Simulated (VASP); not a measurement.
# Energy against moment in Al2Cu (Khatyrkite), part 3 of 3

What does it cost to change the moment of Al2Cu (Khatyrkite)? The start is a cell from a database of measured crystal structures.

VASP 6.6.1, plane waves and PAW; the level of theory is named at each step.

So far. Step 8 (Fixed spin moment, fixed moment 1.71): Energy at zero smearing: -26.60148 eV. Step 8 (Fixed spin moment, fixed moment 1.71): The run ends at a pressure of -5.53 GPa, with forces up to 0.16 eV/Å.

## Step 9: Fixed spin moment, fixed moment 2.06

Level of this step: LDA, spin-polarised, total moment fixed; plane waves and PAW (Cu, Al) (VASP).

Input file INCAR:

```
SYSTEM = Al2Cu
PREC = Accurate
ENCUT = 360
EDIFF = 1E-06
NELM = 150
ISMEAR = 0
SIGMA = 0.1
LREAL = .FALSE.
ALGO = Normal
GGA = CA
NBANDS = 26
ISPIN = 2
MAGMOM = 1.03 1.03 0 0 0 0
LASPH = .TRUE.
LMAXMIX = 4
LORBIT = 11
LWAVE = .FALSE.
LCHARG = .FALSE.
AMIX = 0.2
BMIX = 1E-04
AMIX_MAG = 0.8
BMIX_MAG = 1E-04
NUPDOWN = 2.06
```

Input file POSCAR:

```
Al2Cu
1.0
   -3.0335000000      3.0335000000      2.4385000000
    3.0335000000     -3.0335000000      2.4385000000
    3.0335000000      3.0335000000     -2.4385000000
Cu Al
2 4
Direct
    0.2500000000      0.2500000000      0.0000000000
    0.7500000000      0.7500000000      0.0000000000
    0.3419000000      0.1581000000      0.5000000000
    0.8419000000      0.3419000000      0.1838000000
    0.6581000000      0.8419000000      0.5000000000
    0.1581000000      0.6581000000      0.8162000000
```

Input file KPOINTS:

```
Automatic mesh
0
Gamma
7 7 7
0 0 0
```

The projector-augmented-wave data sets are Cu and Al (LDA family, release 64).

Started as:

```
mpirun -np 1 vasp_std
```

Output:

```text
[... set-up lines as in an earlier step ...]
 entering main loop
       N       E                     dE             d eps       ncg     rms          rms(c)
DAV:   1     0.159350159412E+03    0.15935E+03   -0.10522E+04  4168   0.109E+03
DAV:   2    -0.215107378809E+02   -0.18086E+03   -0.16862E+03  4188   0.251E+02
DAV:   3    -0.307290326963E+02   -0.92183E+01   -0.87420E+01  5394   0.767E+01
DAV:   4    -0.309897169044E+02   -0.26068E+00   -0.25942E+00  6168   0.111E+01
[...]
DAV:  14    -0.263422530167E+02    0.46834E-05   -0.78466E-05  6654   0.191E-01    0.136E-02
DAV:  15    -0.263422515081E+02    0.15085E-05   -0.77651E-06  5752   0.421E-02    0.768E-03
DAV:  16    -0.263422516986E+02   -0.19047E-06   -0.41113E-07  2600   0.133E-02
   1 F= -.26342252E+02 E0= -.26337021E+02  d E =-.104610E-01  mag=     2.0600
```

Wall time 1.8 min (1 MPI rank of AMD EPYC 7R43, shared host); peak memory 0.17 GiB.

From OUTCAR (step 9):

```text
  Total       -2.9518781     -2.9518781     -2.2312436      0.0000000      0.0000000      0.0000000
  in kB      -52.6912194    -52.6912194    -39.8278470      0.0000000      0.0000000      0.0000000
  external PRESSURE =     -48.4034286 kB  Pullay stress =       0.0000000 kB

 POSITION                                       TOTAL-FORCE (eV/Angst)
 -----------------------------------------------------------------------------------
      0.00000      0.00000      1.21925        -0.000000      0.000000     -0.000000
      0.00000      0.00000      3.65775        -0.000000      0.000000     -0.000000
      0.95919      2.07431      0.00000         0.114113     -0.114113     -0.000000
     -0.95919      2.07431      2.43850        -0.114113     -0.114113      0.000000
      2.07431      0.95919      2.43850        -0.114113      0.114113     -0.000000
      3.99269      0.95919     -0.00000         0.114113      0.114113     -0.000000
 -----------------------------------------------------------------------------------
    total drift:                               -0.000000     -0.000000     -0.000000

  FREE ENERGIE OF THE ION-ELECTRON SYSTEM (eV)
  ---------------------------------------------------
  free  energy   TOTEN  =       -26.3422516986 eV

  energy  without entropy=      -26.3317907048  energy(sigma->0) =      -26.33702120

 magnetization (x)
# of ion       s       p       d       tot
------------------------------------------
    1        0.020   0.071   0.109   0.201
    2        0.020   0.071   0.109   0.201
    3        0.037   0.067   0.000   0.103
    4        0.037   0.067   0.000   0.103
    5        0.037   0.067   0.000   0.103
    6        0.037   0.067   0.000   0.103
--------------------------------------------------
tot          0.187   0.409   0.218   0.815

[... 2 parts as in an earlier step ...]

[... 1 further part left out ...]
[key lines of the parts left out:]
E-fermi :   7.0440
```

Spin moment in the PAW sphere by atom:

```
atom  spin moment in the PAW sphere (μB)
 Cu1                               0.201
 Cu2                               0.201
 Al3                               0.103
 Al4                               0.103
 Al5                               0.103
 Al6                               0.103
```

Energy at zero smearing: -26.33702 eV.

The run ends at a pressure of -4.84 GPa, with forces up to 0.16 eV/Å.

## Step 10: Fixed spin moment, fixed moment 2.4

Changes to INCAR since step 9:

```diff
@@ -12,3 +12,3 @@
 ISPIN = 2
-MAGMOM = 1.03 1.03 0 0 0 0
+MAGMOM = 1.2 1.2 0 0 0 0
 LASPH = .TRUE.
@@ -22,2 +22,2 @@
 BMIX_MAG = 1E-04
-NUPDOWN = 2.06
+NUPDOWN = 2.4
```

POSCAR is that of step 9.

KPOINTS is that of step 9.

Started as:

```
mpirun -np 1 vasp_std
```

Output:

```text
[... set-up lines as in an earlier step ...]
 entering main loop
       N       E                     dE             d eps       ncg     rms          rms(c)
DAV:   1     0.159492508651E+03    0.15949E+03   -0.10529E+04  4168   0.109E+03
DAV:   2    -0.211764386982E+02   -0.18067E+03   -0.16876E+03  4188   0.251E+02
DAV:   3    -0.304419198121E+02   -0.92655E+01   -0.87919E+01  5412   0.766E+01
DAV:   4    -0.307011935841E+02   -0.25927E+00   -0.25803E+00  6184   0.110E+01
[...]
DAV:  14    -0.260319270670E+02    0.45450E-04   -0.15278E-04  6606   0.312E-01    0.126E-02
DAV:  15    -0.260319285439E+02   -0.14769E-05   -0.17067E-05  4786   0.263E-02    0.101E-02
DAV:  16    -0.260319292763E+02   -0.73246E-06   -0.87647E-07  2520   0.208E-02
   1 F= -.26031929E+02 E0= -.26026986E+02  d E =-.988745E-02  mag=     2.4000
```

Elapsed: 1.8 min, on 1 MPI rank; peak memory 0.18 GiB.

OUTCAR, selected parts (step 10):

```text
  Total       -2.4996636     -2.4996636     -2.2247416      0.0000000      0.0000000      0.0000000
  in kB      -44.6191609    -44.6191609    -39.7117848      0.0000000      0.0000000      0.0000000
  external PRESSURE =     -42.9833689 kB  Pullay stress =       0.0000000 kB

 POSITION                                       TOTAL-FORCE (eV/Angst)
 -----------------------------------------------------------------------------------
      0.00000      0.00000      1.21925         0.000000     -0.000000      0.000000
      0.00000      0.00000      3.65775         0.000000     -0.000000      0.000000
      0.95919      2.07431      0.00000         0.108683     -0.108683      0.000000
     -0.95919      2.07431      2.43850        -0.108683     -0.108683      0.000000
      2.07431      0.95919      2.43850        -0.108683      0.108683      0.000000
      3.99269      0.95919     -0.00000         0.108683      0.108683     -0.000000
 -----------------------------------------------------------------------------------
    total drift:                               -0.000000     -0.000000     -0.000000

  FREE ENERGIE OF THE ION-ELECTRON SYSTEM (eV)
  ---------------------------------------------------
  free  energy   TOTEN  =       -26.0319292763 eV

  energy  without entropy=      -26.0220418309  energy(sigma->0) =      -26.02698555

 magnetization (x)
# of ion       s       p       d       tot
------------------------------------------
    1        0.023   0.080   0.129   0.233
    2        0.023   0.080   0.129   0.233
    3        0.044   0.077   0.000   0.120
    4        0.044   0.077   0.000   0.120
    5        0.044   0.077   0.000   0.120
    6        0.044   0.077   0.000   0.120
--------------------------------------------------
tot          0.221   0.467   0.259   0.947

[... 2 parts as in an earlier step ...]

[... 1 further part left out ...]
[key lines of the parts left out:]
E-fermi :   6.8880
```

Energy at zero smearing: -26.02699 eV.

The run ends at a pressure of -4.30 GPa, with forces up to 0.15 eV/Å.

## Step 11: Summary

This step: fixed spin moments, LDA; plane waves and PAW (VASP 6.6.1).

No new run; the numbers come from the runs before.

Numbers from this step:

- free moment: 0 μB
- magnetic energy: -1.00e-5 meV/magnetic atom

Energy above the free run against moment of the cell:

```
moment of the cell (μB)  energy above the free run (meV/magnetic atom)
                  0.000                                              0
                  0.340                                           22.8
                  0.690                                           67.4
                  1.030                                            124
                  1.370                                            200
                  1.710                                            298
                  2.060                                            430
                  2.400                                            585
```

## Step 12: Outcome

```json
{
  "free moment": "0 μB"
}
```

**Reading.** Left free, the cell holds 0.00 μB. Forcing 2.4 μB costs 585 meV a magnetic atom. The cell is non-magnetic at this level.

[Lines on the potential files, build, host, timing and source positions are cut from VASP's logs without a mark.]

[Logs are printed without paths, hosts, clocks, repeated set-up lines and the standing remarks that a program may print on its own settings, such as how far it seeks lower states.]

[Hosts, paths, dates, database ids (printed as entryN), source tags and the programs' standing remarks are cut or masked in the printed files.]

[Runs that stopped without an error message from VASP are left out.]

[In band tables of VASP the shares of atoms and orbitals are scaled to a sum of 1 inside the atoms' spheres.]
